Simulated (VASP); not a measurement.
# YSe (I4/mmm) in VASP: single point with PBEsol

Aim: the single point of YSe with PBEsol.

Program: VASP 6.6.1. These are calculated values, not measurements. Logs are shortened: lines on timing, memory, paths and dates and some standing lists are left out, and cuts for length are marked.

## (1) The cell of the first run

It takes space group I4/mmm (No. 139, tetragonal). The conventional cell has a = 4.269 Å, b = 4.269 Å, c = 5.894 Å, α = 90.00°, β = 90.00°, γ = 90.00°. Within 3.9 Å of Y (site symmetry 4/mmm) lie 6 Se at 2.95 to 3.02 Å. Se (site symmetry 4/mmm) has 6 Y at 2.95 to 3.02 Å within 3.9 Å.

## (2) Single point, PBEsol (strain +0.050 along x and y, +0.025 along z)

INCAR reads:

```
SYSTEM = YSe
PREC = Accurate ; ENCUT = 500
EDIFF = 1E-6 ; ISMEAR = 0
SIGMA = 0.15 ; LREAL = .FALSE.
LASPH = .TRUE. ; NELM = 120
ALGO = Normal ; ISIF = 2
LWAVE = .FALSE. ; LCHARG = .TRUE.
GGA = PS ; LELF = .TRUE.
LVHAR = .TRUE. ; NBANDS = 16
GGA_COMPAT = .FALSE.
```

KPOINTS reads:

```
regular mesh
0
G
  14 14 14
  0 0 0
```

POSCAR reads:

```
YSe
1.0
    0.0000000000      3.0187500000      2.9468750000
    3.0187500000      0.0000000000      2.9468750000
    3.0187500000      3.0187500000      0.0000000000
Y Se
1 1
Direct
    0.0000000000      0.0000000000      0.0000000000
    0.5000000000      0.5000000000      0.5000000000
```

Potentials or basis: VASP PAW PBE potentials, release 64 (Y_sv, Se).

Launch:

```console
$ cat potpaw_PBE.64/Y_sv/POTCAR potpaw_PBE.64/Se/POTCAR > POTCAR
$ mpirun -np 1 vasp_std > vasp.out
```

OUTCAR:

```text
SYSTEM = YSe
   PREC = Accurate
   ENCUT = 500
   EDIFF = 1E-6
   ISMEAR = 0
   LREAL = .FALSE.
   LASPH = .TRUE.
   NELM = 120
   ISIF = 2
   GGA = PS

 ion  position               nearest neighbor table
   1  0.000  0.000  0.000-   2 2.95   2 2.95   2 3.02   2 3.02   2 3.02   2 3.02
   2  0.500  0.500  0.500-   1 2.95   1 2.95   1 3.02   1 3.02   1 3.02   1 3.02

  LATTYP: Found a body centered tetragonal cell.
 ALAT       =     4.2691571914
 C/A-ratio  =     1.3805418109

  Lattice vectors:

 A1 = (   0.0000000000,  -3.0187500000,  -2.9468750000)
 A2 = (   0.0000000000,   3.0187500000,  -2.9468750000)
 A3 = (   3.0187500000,   0.0000000000,   2.9468750000)

Analysis of symmetry for initial positions (statically):
=====================================================================
 Subroutine PRICEL returns:
 Original cell was already a primitive cell.

 Routine SETGRP: Setting up the symmetry group for a
 body centered tetragonal supercell.

 Subroutine GETGRP returns: Found 16 space group operations
 (whereof 16 operations were pure point group operations)
 out of a pool of 16 trial point group operations.

The static configuration has the point symmetry D_4h.

Analysis of symmetry for dynamics (positions and initial velocities):
=====================================================================
 Subroutine PRICEL returns:
 Original cell was already a primitive cell.

 Routine SETGRP: Setting up the symmetry group for a
 body centered tetragonal supercell.

 Subroutine GETGRP returns: Found 16 space group operations
 (whereof 16 operations were pure point group operations)
 out of a pool of 16 trial point group operations.

The dynamic configuration has the point symmetry D_4h.

 Subroutine INISYM returns: Found 16 space group operations
 (whereof 16 operations are pure point group operations),
 and found     1 'primitive' translations

----------------------------------------------------------------------------------------

                                     Primitive cell

  volume of cell :      53.7089

  direct lattice vectors                    reciprocal lattice vectors
     0.000000000  3.018750000  2.946875000    -0.165631470  0.165631470  0.169671262
     3.018750000  0.000000000  2.946875000     0.165631470 -0.165631470  0.169671262
     3.018750000  3.018750000  0.000000000     0.165631470  0.165631470 -0.169671262

  length of vectors
     4.218640045  4.218640045  4.269157191     0.289233305  0.289233305  0.289233305

  position of ions in fractional coordinates (direct lattice)
     0.000000000  0.000000000  0.000000000
     0.500000000  0.500000000  0.500000000

  ion indices of the primitive-cell ions
   primitive index   ion index
                 1           1
                 2           2

----------------------------------------------------------------------------------------

 KPOINTS: regular mesh

Automatic generation of k-mesh.
 Grid dimensions read from file:
 generate k-points for:   14   14   14

 Generating k-lattice:

  Cartesian coordinates                     Fractional coordinates (reciprocal lattice)
    -0.011830819  0.011830819  0.012119376     0.071428571  0.000000000  0.000000000
     0.011830819 -0.011830819  0.012119376     0.000000000  0.071428571  0.000000000
     0.011830819  0.011830819 -0.012119376     0.000000000  0.000000000  0.071428571

  Length of vectors
     0.020659522  0.020659522  0.020659522

  Shift w.r.t. Gamma in fractional coordinates (k-lattice)
     0.000000000  0.000000000  0.000000000

 Subroutine IBZKPT returns following result:
 ===========================================

 Found    244 irreducible k-points:

 Following reciprocal coordinates:
            Coordinates               Weight
  0.000000  0.000000  0.000000      1.000000
  0.071429 -0.000000  0.000000      8.000000
  0.142857 -0.000000  0.000000      8.000000
  0.214286 -0.000000  0.000000      8.000000
  0.285714 -0.000000  0.000000      8.000000
  0.357143 -0.000000  0.000000      8.000000
[... 16 lines left out ...]
  0.214286  0.142857  0.000000      8.000000
  0.285714  0.142857  0.000000      8.000000
 [... further k-points ...]
   k-points           NKPTS =    244   k-points in BZ     NKDIM =    244   number of bands    NBANDS=     16
   number of dos      NEDOS =    301   number of ions     NIONS =      2
   total plane-waves  NPLWV =  32768
   dimension x,y,z NGX =    32 NGY =   32 NGZ =   32
   dimension x,y,z NGXF=    64 NGYF=   64 NGZF=   64
   ions per type =               1   1
   NGX,Y,Z   is equivalent  to a cutoff of  12.61, 12.61, 12.46 a.u.
   NGXF,Y,Z  is equivalent  to a cutoff of  25.22, 25.22, 24.92 a.u.
 SYSTEM =  YSe
   PREC   = accura    normal or accurate (medium, high low for compatibility)
   ISTART =      0    job   : 0-new  1-cont  2-samecut
   ICHARG =      2    charge: 1-file 2-atom 10-const
   ISPIN  =      1    spin polarized calculation?
   LNONCOLLINEAR =      F non collinear calculations
   LSORBIT =      F    spin-orbit coupling
   LASPH  =      T    aspherical Exc in radial PAW
   ENCUT  =  500.0 eV  36.75 Ry    6.06 a.u.   7.69  7.69  7.78*2*pi/ulx,y,z
   NELM   =    120;   NELMIN=  2; NELMDL= -5     # of ELM steps
   EDIFF  = 0.1E-05   stopping-criterion for ELM
   LREAL  =      F    real-space projection
   EDIFFG = 0.1E-04   stopping-criterion for IOM
   NSW    =      0    number of steps for IOM
   IBRION =     -1    ionic relax: 0-MD 1-quasi-New 2-CG
   NFREE  =      0    steps in history (QN), initial steepest desc. (CG)
   ISIF   =      2    stress and relaxation
   ISYM   =      2    0-nonsym 1-usesym 2-fastsym
   POTIM  = 0.5000    time-step for ionic-motion
   TEBEG  =    0.0;   TEEND  =   0.0 temperature during run
   PSTRESS=    0.0 pullay stress
   NELECT =      17.0000    total number of electrons
   NUPDOWN=      -1.0000    fix difference up-down
   EMIN   =  10.00;   EMAX   =-10.00  energy-range for DOS
   EFERMI =   0.00;   METHOD = LEGACY
   ISMEAR =     0;   SIGMA  =   0.15  broadening in eV -4-tet -1-fermi 0-gaus
   EFERMI_NEDOS =   21; number of points for ismear=-14 and -15
   IALGO  =     38    algorithm
   IMIX   =      4    mixing-type and parameters
     AMIX     =   0.40;   BMIX     =  1.00
     AMIX_MAG =   1.60;   BMIX_MAG =  1.00
  volume/ion in A,a.u.               =      26.85       181.22
  Fermi-wavevector in a.u.,A,eV,Ry     =   1.115687  2.108343 16.935961  1.244758
  Thomas-Fermi vector in A             =   2.252294
   LORBIT       =      0    0 simple, 1 ext, 2 COOP (PROOUT), +10 PAW based schemes
   GGA     = PS    functional components
   LHFCALC =     F    Hartree Fock is set to
   AEXX    =    0.0000 exact exchange contribution
   IVDW    =     0    specifies the selected vdW correction
   LEPSILON=     F    determine dielectric tensor
   LRPA    =     F    only Hartree local field effects (RPA)
 non-spin polarized calculation
 Gauss-broadening in eV      SIGMA  =   0.15
  energy-cutoff  :      500.00
  volume of cell :       53.71
 maximum number of plane-waves:      1395
   NGX = 15   NGY = 15   NGZ = 15

 number of electron      16.9999999 magnetization

 Free energy of the ion-electron system (eV)
  ---------------------------------------------------
  ext. energy  EPLUGINS =         0.00000000
  ---------------------------------------------------
  free energy    TOTEN  =       -14.12782316 eV

  energy without entropy =      -14.11284086  energy(sigma->0) =      -14.12033201

 E-fermi :   4.9925     XC(G=0):  -9.7866

 val. band max:        4.9865073200   @ k =   0.5000   0.0000   0.2143
 cond. band min:       4.9946711105   @ k =   0.3571   0.2143   0.1429
 fundamental gap:      0.0081637905
 Fermi energy:         4.9925404937

 k-point     1 :       0.0000    0.0000    0.0000
  band No.  band energies     occupation
      1     -38.9752      2.00000
      2     -18.9356      2.00000
      3     -18.9356      2.00000
      4     -18.9281      2.00000
      5      -9.7335      2.00000
      6       1.9693      2.00000
[... 8 lines left out ...]
     15      11.0004      0.00000
     16      15.6053      0.00000

 k-point     2 :       0.0714   -0.0000    0.0000
  band No.  band energies     occupation
      1     -38.9748      2.00000
      2     -18.9421      2.00000
      3     -18.9363      2.00000
      4     -18.9301      2.00000
      5      -9.6999      2.00000
      6       1.6466      2.00000
[... 8 lines left out ...]
     15      11.1723      0.00000
     16      14.9870      0.00000

 k-point     3 :       0.1429   -0.0000    0.0000
  band No.  band energies     occupation
      1     -38.9737      2.00000
      2     -18.9638      2.00000
      3     -18.9384      2.00000
      4     -18.9321      2.00000
      5      -9.6044      2.00000
      6       0.9609      2.00000
[... 8 lines left out ...]
     15      11.5818      0.00000
     16      13.9733      0.00000

 k-point     4 :       0.2143   -0.0000    0.0000
  band No.  band energies     occupation
      1     -38.9721      2.00000
      2     -18.9958      2.00000
      3     -18.9413      2.00000
      4     -18.9340      2.00000
      5      -9.4623      2.00000
      6       0.2285      2.00000
[... 8 lines left out ...]
     15      11.6937      0.00000
     16      13.4829      0.00000
[... 324 lines left out ...]
 k-point    22 :       0.1429    0.1429    0.0000
  band No.  band energies     occupation
      1     -38.9731      2.00000
      2     -18.9578      2.00000
      3     -18.9451      2.00000
      4     -18.9451      2.00000
      5      -9.5592      2.00000
      6       0.5826      2.00000
[... 8 lines left out ...]
     15      11.8616      0.00000
     16      13.9088      0.00000

 k-point    23 :       0.2143    0.1429    0.0000
  band No.  band energies     occupation
      1     -38.9718      2.00000
      2     -18.9802      2.00000
      3     -18.9496      2.00000
      4     -18.9456      2.00000
      5      -9.4643      2.00000
      6       0.1536      2.00000
[... 8 lines left out ...]
     15      12.1697      0.00000
     16      12.9320      0.00000

 k-point    24 :       0.2857    0.1429    0.0000
  band No.  band energies     occupation
      1     -38.9703      2.00000
      2     -19.0101      2.00000
      3     -18.9538      2.00000
      4     -18.9461      2.00000
      5      -9.3405      2.00000
      6      -0.2680      2.00000
[... 8 lines left out ...]
     15      11.6026      0.00000
     16      12.5118      0.00000

 [... further k-points ...]

------------------------ aborting loop because EDIFF is reached ----------------------------------------

  FORCE on cell =-STRESS in cart. coord.  units (eV):
  Direction    XX          YY          ZZ          XY          YZ          ZX
  --------------------------------------------------------------------------------------
  -------------------------------------------------------------------------------------
  Total       -3.3623126     -3.3623126     -2.6349672      0.0000000      0.0000000     -0.0000000
  in kB     -100.3003990   -100.3003990    -78.6031210      0.0000000      0.0000000     -0.0000000
  external PRESSURE =     -93.0679730 kB  Pullay stress =       0.0000000 kB

 VOLUME and BASIS-vectors are now :
 -----------------------------------------------------------------------------
  energy-cutoff  :      500.00
  volume of cell :       53.71
      direct lattice vectors                 reciprocal lattice vectors
     0.000000000  3.018750000  2.946875000    -0.165631470  0.165631470  0.169671262
     3.018750000  0.000000000  2.946875000     0.165631470 -0.165631470  0.169671262
     3.018750000  3.018750000  0.000000000     0.165631470  0.165631470 -0.169671262

 POSITION                                       TOTAL-FORCE (eV/Angst)
 -----------------------------------------------------------------------------------
      0.00000      0.00000      0.00000        -0.000000     -0.000000      0.000000
      3.01875      3.01875      2.94687         0.000000      0.000000      0.000000
 -----------------------------------------------------------------------------------
    total drift:                                0.000000     -0.000000     -0.000000

  FREE ENERGIE OF THE ION-ELECTRON SYSTEM (eV)
  ---------------------------------------------------
  free  energy   TOTEN  =       -14.1278231574 eV

  energy  without entropy=      -14.1128408630  energy(sigma->0) =      -14.12033201
```

Wall time 2.3 min (1 thread of AMD EPYC 7R13 (Zen 3), shared host); peak memory 0.33 GiB.

What came out:

```yaml
Free_energy: -14.1278 eV
Pressure: -9.3 GPa
Band_gap_on_the_k_mesh: zero (an odd number of electrons rules out a gap without spin polarisation)
```

Levels at points of the mesh, in eV from the Fermi level:
| k point | band 5 | band 6 | band 7 | band 8 | band 9 | band 10 | band 11 | band 12 | band 13 | band 14 |
| --- | --- | --- | --- | --- | --- | --- | --- | --- | --- | --- |
| (0.00, 0.00, 0.00) | -14.73 | -3.02 | -3.02 | -3.00 | -0.20 | -0.20 | -0.18 | -0.02 | 0.45 | 0.60 |
| (0.50, 0.00, 0.00) | -13.98 | -6.37 | -4.54 | -4.53 | 1.42 | 1.87 | 1.94 | 1.96 | 4.64 | 4.91 |
| (0.50, 0.50, 0.00) | -14.22 | -5.19 | -3.87 | -3.87 | -1.81 | 1.46 | 1.68 | 2.64 | 2.64 | 2.71 |
| (0.50, 0.00, 0.50) | -14.24 | -5.28 | -3.80 | -3.77 | -1.80 | 1.36 | 1.76 | 2.59 | 2.64 | 2.71 |

Caveat: the cell differs from its parent crystal (strain +0.050 along x and y, +0.025 along z); the cell stands under tension; the PAW data sets were made with another functional, which shifts forces and pressure a little.
